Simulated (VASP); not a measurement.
# SrCd (Pm-3m) in VASP: a series of runs, part 2 of 2

VASP 6.6.1. The steps go on from the part before.

### 5 Relaxation of cell and atoms, PBEsol, target pressure 5 GPa, at which the enthalpy is minimised

Input file INCAR:

```
PREC = Accurate ; ENCUT = 600
EDIFF = 1E-6 ; ISMEAR = -1
SIGMA = 0.02 ; LREAL = F
LASPH = T ; NELM = 100
ALGO = Normal ; ISIF = 3
LWAVE = F ; LCHARG = F
GGA = PS ; IBRION = 2
NSW = 80 ; EDIFFG = -0.001
PSTRESS = 50.0
```

Input file KPOINTS:

```
Automatic mesh
0
Gamma
  6 6 6
  0.5 0.5 0.5
```

Input file POSCAR:

```
SrCd
1.0
    4.0030000000      0.0000000000      0.0000000000
    0.0000000000      4.0030000000      0.0000000000
    0.0000000000      0.0000000000      4.0030000000
Sr Cd
1 1
Direct
    0.5000000000      0.5000000000      0.5000000000
    0.0000000000      0.0000000000      0.0000000000
```

On the command line:

```bash
cat potpaw_PBE.64/Sr_sv/POTCAR potpaw_PBE.64/Cd/POTCAR > POTCAR
mpirun -np 1 vasp_std > vasp.out
```

It took 62 s on 1 thread of Intel Xeon Platinum 8488C (Sapphire Rapids), shared host; peak memory 0.19 GiB.

Results (log left out):

```
Free energy                                            : -3.5474 eV
Relaxed volume                                         : 27.81 Å³/atom
Relaxed cell                                           : a = 3.817 Å, b = 3.817 Å, c = 3.817 Å, α = 90.00°, β = 90.00°, γ = 90.00°
Space group after relaxing (to 0.05 Å)                 : Pm-3m (No. 221)
Energy change on relaxing (the enthalpy is what falls) : +52.3 meV/atom
Ionic steps                                            : 16
Pressure after relaxing                                : 5.0 GPa
Band gap on the k mesh                                 : zero (band 11 reaches 4.07 eV, above the bottom of band 12 at 1.99 eV)
```

Step by step:
```
step  energy change (eV)  largest force (eV/Å)  pressure (GPa)  volume (Å³)
   1              0.0000                0.0000           -0.42        64.14
   2              0.1393                0.0000            5.96        54.60
   3              0.1051                0.0000            5.01        55.60
   4              0.1001                0.0000            4.88        55.76
   5              0.1002                0.0000            4.86        55.76
   6              0.1005                0.0000            4.87        55.75
   7              0.1005                0.0000            4.89        55.75
   8              0.1005                0.0000            4.88        55.75
   9              0.1005                0.0000            4.88        55.75
  10              0.1005                0.0000            4.88        55.75
  11              0.1006                0.0000            4.88        55.74
  12              0.1007                0.0000            4.89        55.74
  13              0.1010                0.0000            4.89        55.73
  14              0.1015                0.0000            4.91        55.71
  15              0.1025                0.0000            4.93        55.68
  16              0.1046                0.0000            5.00        55.61
```

Final structure:
```
Sr Cd
1.0
     3.81703    0.00000    0.00000
     0.00000    3.81703    0.00000
     0.00000    0.00000    3.81703
Sr Cd
1 1
Direct
  0.50000 0.50000 0.50000
  0.00000 0.00000 0.00000
```

Levels at points of the mesh, in eV from the Fermi level:
| k point | band 8 | band 9 | band 10 | band 11 | band 12 | band 13 | band 14 | band 15 |
| --- | --- | --- | --- | --- | --- | --- | --- | --- |
| (0.08, 0.08, 0.08) | -8.72 | -8.71 | -6.10 | 1.12 | 1.12 | 3.07 | 4.16 | 4.16 |

Caveat: the cell is relaxed towards a set pressure, so the enthalpy falls and the energy may rise; the PAW data sets were made with another functional, which shifts forces and pressure a little.

### 6 Relaxation of cell and atoms, PBEsol, target pressure 10 GPa, at which the enthalpy is minimised

Input file INCAR:

```
SYSTEM = SrCd
  PREC = Accurate
  ENCUT = 600
  EDIFF = 1E-7
  ISMEAR = -1
  SIGMA = 0.02
  LREAL = .FALSE.
  LASPH = .TRUE.
  NELM = 100
  ALGO = Normal
  ISIF = 3
  LWAVE = .FALSE.
  LCHARG = .FALSE.
  GGA = PS
  IBRION = 2
  NSW = 80
  EDIFFG = -0.001
  PSTRESS = 100.0
```

KPOINTS is that of step 5.

POSCAR is that of step 5.

Potentials or basis: VASP PAW PBE potentials, release 64 (Sr_sv, Cd).

On the command line:

```bash
cat potpaw_PBE.64/Sr_sv/POTCAR potpaw_PBE.64/Cd/POTCAR > POTCAR
mpirun -np 1 vasp_std > vasp.out
```

Wall time 69 s (1 thread of Intel Xeon Platinum 8488C (Sapphire Rapids), shared host); peak memory 0.19 GiB.

It converged, with:

| Property | Result |
| --- | --- |
| Free energy | -3.3364 eV |
| Relaxed volume | 25.51 Å³/atom |
| Relaxed cell | a = 3.709 Å, b = 3.709 Å, c = 3.709 Å, α = 90.00°, β = 90.00°, γ = 90.00° |
| Space group after relaxing (to 0.05 Å) | Pm-3m (No. 221) |
| Energy change on relaxing (the enthalpy is what falls) | +157.8 meV/atom |
| Ionic steps | 20 |
| Pressure after relaxing | 10.0 GPa |
| Band gap on the k mesh | zero (band 11 reaches 4.54 eV, above the bottom of band 12 at 2.28 eV) |

The path:
| step | energy change (eV) | largest force (eV/Å) | pressure (GPa) | volume (Å³) |
| --- | --- | --- | --- | --- |
| 1 | 0.0000 | 0.0000 | -0.42 | 64.14 |
| 2 | 0.6644 | 0.0000 | 15.93 | 46.67 |
| 3 | 0.3299 | 0.0000 | 10.29 | 50.79 |
| 4 | 0.3130 | 0.0000 | 9.95 | 51.06 |
| 5 | 0.3130 | 0.0000 | 9.95 | 51.06 |
| 6 | 0.3130 | 0.0000 | 9.95 | 51.06 |
| 7 | 0.3130 | 0.0000 | 9.95 | 51.06 |
| 8 | 0.3130 | 0.0000 | 9.95 | 51.06 |
| 9 | 0.3130 | 0.0000 | 9.95 | 51.06 |
| 10 | 0.3130 | 0.0000 | 9.95 | 51.06 |
| 11 | 0.3130 | 0.0000 | 9.95 | 51.06 |
| 12 | 0.3130 | 0.0000 | 9.95 | 51.06 |
| 13 | 0.3131 | 0.0000 | 9.95 | 51.06 |
| 14 | 0.3131 | 0.0000 | 9.95 | 51.06 |
| 15 | 0.3131 | 0.0000 | 9.95 | 51.06 |
| 16 | 0.3132 | 0.0000 | 9.95 | 51.06 |
| 17 | 0.3134 | 0.0000 | 9.95 | 51.05 |
| 18 | 0.3137 | 0.0000 | 9.96 | 51.05 |
| 19 | 0.3143 | 0.0000 | 9.98 | 51.04 |
| 20 | 0.3156 | 0.0000 | 10.00 | 51.02 |

Final structure:
```
CELL_PARAMETERS angstrom
3.70884 0.00000 0.00000
0.00000 3.70884 0.00000
0.00000 0.00000 3.70884
ATOMIC_POSITIONS crystal
Sr 0.50000 0.50000 0.50000
Cd 0.00000 0.00000 0.00000
```

Levels at points of the mesh, in eV from the Fermi level:
```tsv
k point	band 7	band 8	band 9	band 10	band 11	band 12	band 13	band 14	band 15
(0.08, 0.08, 0.08)	-8.90	-8.90	-8.89	-6.41	1.05	1.05	3.25	4.36	4.36
```

Caveat: the cell is relaxed towards a set pressure, so the enthalpy falls and the energy may rise; the volume moved by over 15 % at a fixed basis, so the end points are rough; the PAW data sets were made with another functional, which shifts forces and pressure a little.

### 7 The runs side by side

| cell | gap on the mesh (eV) | pressure (GPa) |
| --- | --- | --- |
| relaxed to -2 GPa | none | -2.0 |
| relaxed | none | 0.0 |
| relaxed to 2 GPa | none | 2.0 |
| relaxed to 5 GPa | none | 5.0 |
| relaxed to 10 GPa | none | 10.0 |

Alike in all rows: task relaxation of cell and atoms; level PBEsol; potentials or basis VASP PAW PBE potentials, release 64 (Sr_sv, Cd); no spin polarisation; k mesh 6 × 6 × 6, shifted; cutoff (eV) 600; smearing fermi-dirac 0.02 eV.

Caveats: the PAW data sets were made with another functional, which shifts forces and pressure a little; the cell is relaxed towards a set pressure, so the enthalpy falls and the energy may rise (some runs); the volume moved by over 15 % at a fixed basis, so the end points are rough (some runs).

Total energies depend on the potentials used, so only differences within one code and one set of settings carry meaning.
